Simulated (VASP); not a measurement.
# Si (I4_1/amd) in VASP: further runs

Si is run at these levels: PBEsol; tasks: single point.

All numbers are computed with VASP 6.6.1; they aren't measurements. Logs are shortened: lines on timing, memory, paths and dates and some standing lists are left out, and cuts for length are marked.

## 1. The cell of the first run

Symmetry: I4_1/amd, No. 141, tetragonal system. The conventional cell has a = 4.433 Å, b = 4.433 Å, c = 4.075 Å, α = 90.00°, β = 90.00°, γ = 90.00°. Within 3.2 Å of Si (site symmetry -4m2) lie 4 Si at 2.44 Å.

## 2. Single point, PBEsol

INCAR

```
PREC = Accurate
ENCUT = 520
EDIFF = 1E-6
ISMEAR = 0
SIGMA = 0.05
LREAL = F
LASPH = T
NELM = 100
ALGO = Normal
ISIF = 2
LWAVE = F
LCHARG = F
GGA = PS
NBANDS = 11
```

KPOINTS

```
Automatic mesh
0
Gamma
  12 12 12
```

POSCAR

```
Si
1.0
    0.0000000000      3.1347811283      2.0376077334
    3.1347811283      0.0000000000      2.0376077334
    3.1347811283      3.1347811283      0.0000000000
Si
2
Direct
    0.5000000000      0.5000000000      0.5000000000
    0.7500000000      0.7500000000      0.7500000000
```

Potentials or basis: VASP PAW PBE potentials, release 64 (Si).

Launch:

```console
$ cat potpaw_PBE.64/Si/POTCAR > POTCAR
$ mpirun -np 1 vasp_std > vasp.out
```

OUTCAR:

```text
PREC = Accurate
   ENCUT = 520
   EDIFF = 1E-6
   ISMEAR = 0
   LREAL = F
   LASPH = T
   NELM = 100
   ISIF = 2
   GGA = PS

 ion  position               nearest neighbor table
   1  0.500  0.500  0.500-   2 2.44   2 2.44   2 2.44   2 2.44
   2  0.750  0.750  0.750-   1 2.44   1 2.44   1 2.44   1 2.44

  LATTYP: Found a body centered tetragonal cell.
 ALAT       =     4.4332499867
 C/A-ratio  =     0.9192388155

  Lattice vectors:

 A1 = (   0.0000000000,  -3.1347811283,  -2.0376077334)
 A2 = (   0.0000000000,   3.1347811283,  -2.0376077334)
 A3 = (   3.1347811283,   0.0000000000,   2.0376077334)

Analysis of symmetry for initial positions (statically):
=====================================================================
 Subroutine PRICEL returns:
 Original cell was already a primitive cell.

 Routine SETGRP: Setting up the symmetry group for a
 body centered tetragonal supercell.

 Subroutine GETGRP returns: Found 16 space group operations
 (whereof  8 operations were pure point group operations)
 out of a pool of 16 trial point group operations.

The static configuration has the point symmetry D_2d.
 The point group associated with its full space group is D_4h.

Analysis of symmetry for dynamics (positions and initial velocities):
=====================================================================
 Subroutine PRICEL returns:
 Original cell was already a primitive cell.

 Routine SETGRP: Setting up the symmetry group for a
 body centered tetragonal supercell.

 Subroutine GETGRP returns: Found 16 space group operations
 (whereof  8 operations were pure point group operations)
 out of a pool of 16 trial point group operations.

The dynamic configuration has the point symmetry D_2d.
 The point group associated with its full space group is D_4h.

 Subroutine INISYM returns: Found 16 space group operations
 (whereof  8 operations are pure point group operations),
 and found     1 'primitive' translations

----------------------------------------------------------------------------------------

                                     Primitive cell

  volume of cell :      40.0465

  direct lattice vectors                    reciprocal lattice vectors
     0.000000000  3.134781128  2.037607733    -0.159500769  0.159500769  0.245385798
     3.134781128  0.000000000  2.037607733     0.159500769 -0.159500769  0.245385798
     3.134781128  3.134781128  0.000000000     0.159500769  0.159500769 -0.245385798

  length of vectors
     3.738809703  3.738809703  4.433249987     0.333309436  0.333309436  0.333309436

  position of ions in fractional coordinates (direct lattice)
     0.500000000  0.500000000  0.500000000
     0.750000000  0.750000000  0.750000000

  ion indices of the primitive-cell ions
   primitive index   ion index
                 1           1
                 2           2

----------------------------------------------------------------------------------------

 KPOINTS: Automatic mesh

Automatic generation of k-mesh.
 Grid dimensions read from file:
 generate k-points for:   12   12   12

 Generating k-lattice:

  Cartesian coordinates                     Fractional coordinates (reciprocal lattice)
    -0.013291731  0.013291731  0.020448817     0.083333333  0.000000000  0.000000000
     0.013291731 -0.013291731  0.020448817     0.000000000  0.083333333  0.000000000
     0.013291731  0.013291731 -0.020448817     0.000000000  0.000000000  0.083333333

  Length of vectors
     0.027775786  0.027775786  0.027775786

  Shift w.r.t. Gamma in fractional coordinates (k-lattice)
     0.000000000  0.000000000  0.000000000

 Subroutine IBZKPT returns following result:
 ===========================================

 Found    163 irreducible k-points:

 Following reciprocal coordinates:
            Coordinates               Weight
  0.000000  0.000000  0.000000      1.000000
  0.083333  0.000000  0.000000      8.000000
  0.166667  0.000000  0.000000      8.000000
  0.250000  0.000000  0.000000      8.000000
  0.333333 -0.000000  0.000000      8.000000
  0.416667  0.000000  0.000000      8.000000
[... 16 lines left out ...]
  0.500000  0.166667  0.000000      8.000000
 -0.416667  0.166667  0.000000      8.000000
 [... further k-points ...]
   k-points           NKPTS =    163   k-points in BZ     NKDIM =    163   number of bands    NBANDS=     11
   number of dos      NEDOS =    301   number of ions     NIONS =      2
   total plane-waves  NPLWV =  28224
   dimension x,y,z NGX =    28 NGY =   28 NGZ =   36
   dimension x,y,z NGXF=    56 NGYF=   56 NGZF=   72
   ions per type =               2
   NGX,Y,Z   is equivalent  to a cutoff of  12.45, 12.45, 13.50 a.u.
   NGXF,Y,Z  is equivalent  to a cutoff of  24.90, 24.90, 27.00 a.u.
 SYSTEM =  unknown system
   PREC   = accura    normal or accurate (medium, high low for compatibility)
   ISTART =      0    job   : 0-new  1-cont  2-samecut
   ICHARG =      2    charge: 1-file 2-atom 10-const
   ISPIN  =      1    spin polarized calculation?
   LNONCOLLINEAR =      F non collinear calculations
   LSORBIT =      F    spin-orbit coupling
   LASPH  =      T    aspherical Exc in radial PAW
   ENCUT  =  520.0 eV  38.22 Ry    6.18 a.u.   6.95  6.95  8.24*2*pi/ulx,y,z
   NELM   =    100;   NELMIN=  2; NELMDL= -5     # of ELM steps
   EDIFF  = 0.1E-05   stopping-criterion for ELM
   LREAL  =      F    real-space projection
   EDIFFG = 0.1E-04   stopping-criterion for IOM
   NSW    =      0    number of steps for IOM
   IBRION =     -1    ionic relax: 0-MD 1-quasi-New 2-CG
   NFREE  =      0    steps in history (QN), initial steepest desc. (CG)
   ISIF   =      2    stress and relaxation
   ISYM   =      2    0-nonsym 1-usesym 2-fastsym
   POTIM  = 0.5000    time-step for ionic-motion
   TEBEG  =    0.0;   TEEND  =   0.0 temperature during run
   PSTRESS=    0.0 pullay stress
   NELECT =       8.0000    total number of electrons
   NUPDOWN=      -1.0000    fix difference up-down
   EMIN   =  10.00;   EMAX   =-10.00  energy-range for DOS
   EFERMI =   0.00;   METHOD = LEGACY
   ISMEAR =     0;   SIGMA  =   0.05  broadening in eV -4-tet -1-fermi 0-gaus
   EFERMI_NEDOS =   21; number of points for ismear=-14 and -15
   IALGO  =     38    algorithm
   IMIX   =      4    mixing-type and parameters
     AMIX     =   0.40;   BMIX     =  1.00
     AMIX_MAG =   1.60;   BMIX_MAG =  1.00
  volume/ion in A,a.u.               =      20.02       135.12
  Fermi-wavevector in a.u.,A,eV,Ry     =   0.957010  1.808487 12.461143  0.915868
  Thomas-Fermi vector in A             =   2.085990
   LORBIT       =      0    0 simple, 1 ext, 2 COOP (PROOUT), +10 PAW based schemes
   GGA     = PS    functional components
   LHFCALC =     F    Hartree Fock is set to
   AEXX    =    0.0000 exact exchange contribution
   IVDW    =     0    specifies the selected vdW correction
   LEPSILON=     F    determine dielectric tensor
   LRPA    =     F    only Hartree local field effects (RPA)
 non-spin polarized calculation
 Gauss-broadening in eV      SIGMA  =   0.05
  energy-cutoff  :      520.00
  volume of cell :       40.05
 maximum number of plane-waves:      1096
   NGX = 13   NGY = 13   NGZ = 17

 number of electron       8.0000000 magnetization

 Free energy of the ion-electron system (eV)
  ---------------------------------------------------
  ext. energy  EPLUGINS =         0.00000000
  ---------------------------------------------------
  free energy    TOTEN  =       -10.82723267 eV

  energy without entropy =      -10.82652143  energy(sigma->0) =      -10.82687705

 E-fermi :   5.6616     XC(G=0):  -9.7283

 val. band max:        5.6492054825   @ k =   0.1667   0.0833   0.0000
 cond. band min:       5.6789847969   @ k =   0.2500   0.1667   0.0000
 fundamental gap:      0.0297793144
 Fermi energy:         5.6615614309

 k-point     1 :       0.0000    0.0000    0.0000
  band No.  band energies     occupation
      1      -5.9920      2.00000
      2       5.3021      2.00000
      3       5.3021      2.00000
      4       7.6267      0.00000
      5       7.7856      0.00000
      6       8.4082      0.00000
      7      10.0490      0.00000
      8      10.0490      0.00000
      9      10.4086      0.00000
     10      13.9612      0.00000
     11      14.0084      0.00000

 k-point     2 :       0.0833    0.0000    0.0000
  band No.  band energies     occupation
      1      -5.8909      2.00000
      2       4.8096      2.00000
      3       5.1084      2.00000
      4       7.0462      0.00000
      5       8.0522      0.00000
      6       8.5154      0.00000
      7       9.8622      0.00000
      8      10.2265      0.00000
      9      10.7083      0.00000
     10      13.5336      0.00000
     11      14.4511      0.00000

 k-point     3 :       0.1667    0.0000    0.0000
  band No.  band energies     occupation
      1      -5.5906      2.00000
      2       3.6568      2.00000
      3       4.6718      2.00000
      4       6.5484      0.00000
      5       7.2800      0.00000
      6       9.0886      0.00000
      7       9.2989      0.00000
      8      11.1120      0.00000
      9      11.7198      0.00000
     10      13.4414      0.00000
     11      15.4976      0.00000

 k-point     4 :       0.2500    0.0000    0.0000
  band No.  band energies     occupation
      1      -5.1010      2.00000
      2       2.2657      2.00000
      3       4.2052      2.00000
      4       6.1204      0.00000
      5       6.4894      0.00000
      6       8.7146      0.00000
      7       9.6412      0.00000
      8      12.3755      0.00000
      9      13.1728      0.00000
     10      13.7576      0.00000
     11      16.1506      0.00000
[... 239 lines left out ...]
 k-point    22 :       0.4167    0.1667    0.0000
  band No.  band energies     occupation
      1      -3.3157      2.00000
      2      -0.0343      2.00000
      3       2.8606      2.00000
      4       3.6791      2.00000
      5       6.3694      0.00000
      6       8.8763      0.00000
      7       9.4231      0.00000
      8      12.6346      0.00000
      9      16.0479      0.00000
     10      17.1623      0.00000
     11      17.7651      0.00000

 k-point    23 :       0.5000    0.1667    0.0000
  band No.  band energies     occupation
      1      -2.9340      2.00000
      2      -0.6640      2.00000
      3       2.7334      2.00000
      4       3.6172      2.00000
      5       6.7950      0.00000
      6       9.2069      0.00000
      7       9.4405      0.00000
      8      12.1668      0.00000
      9      16.6594      0.00000
     10      17.7911      0.00000
     11      17.9679      0.00000

 k-point    24 :      -0.4167    0.1667    0.0000
  band No.  band energies     occupation
      1      -3.3775      2.00000
      2      -0.1915      2.00000
      3       2.7803      2.00000
      4       3.7923      2.00000
      5       7.0411      0.00000
      6       9.6346      0.00000
      7       9.9707      0.00000
      8      11.6053      0.00000
      9      15.5407      0.00000
     10      16.4531      0.00000
     11      16.5712      0.00000

 [... further k-points ...]
[... 5 lines left out ...]
  --------------------------------------------------------------------------------------
  -------------------------------------------------------------------------------------
  Total       -2.6642869     -2.6642869      0.3036501      0.0000000      0.0000000     -0.0000000
  in kB     -106.5924752   -106.5924752     12.1483983      0.0000000      0.0000000     -0.0000000
  external PRESSURE =     -67.0121841 kB  Pullay stress =       0.0000000 kB

 VOLUME and BASIS-vectors are now :
 -----------------------------------------------------------------------------
  energy-cutoff  :      520.00
  volume of cell :       40.05
      direct lattice vectors                 reciprocal lattice vectors
     0.000000000  3.134781128  2.037607733    -0.159500769  0.159500769  0.245385798
     3.134781128  0.000000000  2.037607733     0.159500769 -0.159500769  0.245385798
     3.134781128  3.134781128  0.000000000     0.159500769  0.159500769 -0.245385798

 POSITION                                       TOTAL-FORCE (eV/Angst)
 -----------------------------------------------------------------------------------
      3.13478      3.13478      2.03761        -0.000000     -0.000000     -0.000000
      4.70217      4.70217      3.05641         0.000000      0.000000      0.000000
 -----------------------------------------------------------------------------------
    total drift:                               -0.000000      0.000000     -0.000000

  FREE ENERGIE OF THE ION-ELECTRON SYSTEM (eV)
  ---------------------------------------------------
  free  energy   TOTEN  =       -10.8272326741 eV

  energy  without entropy=      -10.8265214269  energy(sigma->0) =      -10.82687705
```

Run time: 37 s. Hardware: 1 thread of Intel Xeon 6975P-C, shared host; peak memory 0.2 GiB.

What came out:

| Quantity | Value |
| --- | --- |
| Free energy | -10.8272 eV |
| Pressure | -6.7 GPa |
| Band gap on the k mesh | zero (band 4 reaches 7.63 eV, above the bottom of band 5 at 4.13 eV) |

Caveat: the PAW data sets were made with another functional, which shifts forces and pressure a little.

## 3. Single point, PBEsol

Edit INCAR of step 2 so:

```diff
@@ -7,3 +7,3 @@
 LASPH = T
-NELM = 100
+NELM = 60
 ALGO = Normal
```

KPOINTS

```
regular mesh
0
Gamma
  12 12 12
```

POSCAR

```
Si
1.0
    0.0000000000      2.3721815446      3.5582723169
    2.3721815446      0.0000000000      3.5582723169
    2.3721815446      2.3721815446      0.0000000000
Si
2
Direct
    0.5000000000      0.5000000000      0.5000000000
    0.7500000000      0.7500000000      0.7500000000
```

Potentials or basis: VASP PAW PBE potentials, release 64 (Si).

Launch:

```console
$ cat potpaw_PBE.64/Si/POTCAR > POTCAR
$ mpirun -np 1 vasp_std > vasp.out
```

Run time: 38 s. Hardware: 1 thread of Intel Xeon 6975P-C, shared host; peak memory 0.2 GiB.

The run converged. Its results:

```
Free energy            : -10.2967 eV
Pressure               : -5.3 GPa
Band gap on the k mesh : zero (band 4 reaches 7.51 eV, above the bottom of band 5 at 5.55 eV)
```

Stress tensor (GPa, compression positive):
```
 -0.14   0.00   0.00
  0.00  -0.14   0.00
  0.00   0.00 -15.67
```

Levels at points of the mesh, in eV from the Fermi level:
```csv
k point,band 1,band 2,band 3,band 4,band 5,band 6,band 7,band 8,band 9
"(0.00, 0.00, 0.00)",-12.23,-2.95,-0.51,1.37,1.37,2.66,2.66,3.74,6.18
"(0.50, 0.00, 0.00)",-9.64,-7.18,-3.36,-1.48,1.23,4.94,5.12,6.99,7.50
"(0.50, 0.50, 0.00)",-9.53,-9.53,-0.53,-0.53,2.80,2.80,8.88,8.88,8.89
"(0.50, 0.00, 0.50)",-7.01,-7.01,-3.58,-3.58,-0.38,-0.38,5.28,5.28,7.00
```

Caveat: the PAW data sets were made with another functional, which shifts forces and pressure a little.

(Continued in part 2 of 2.)
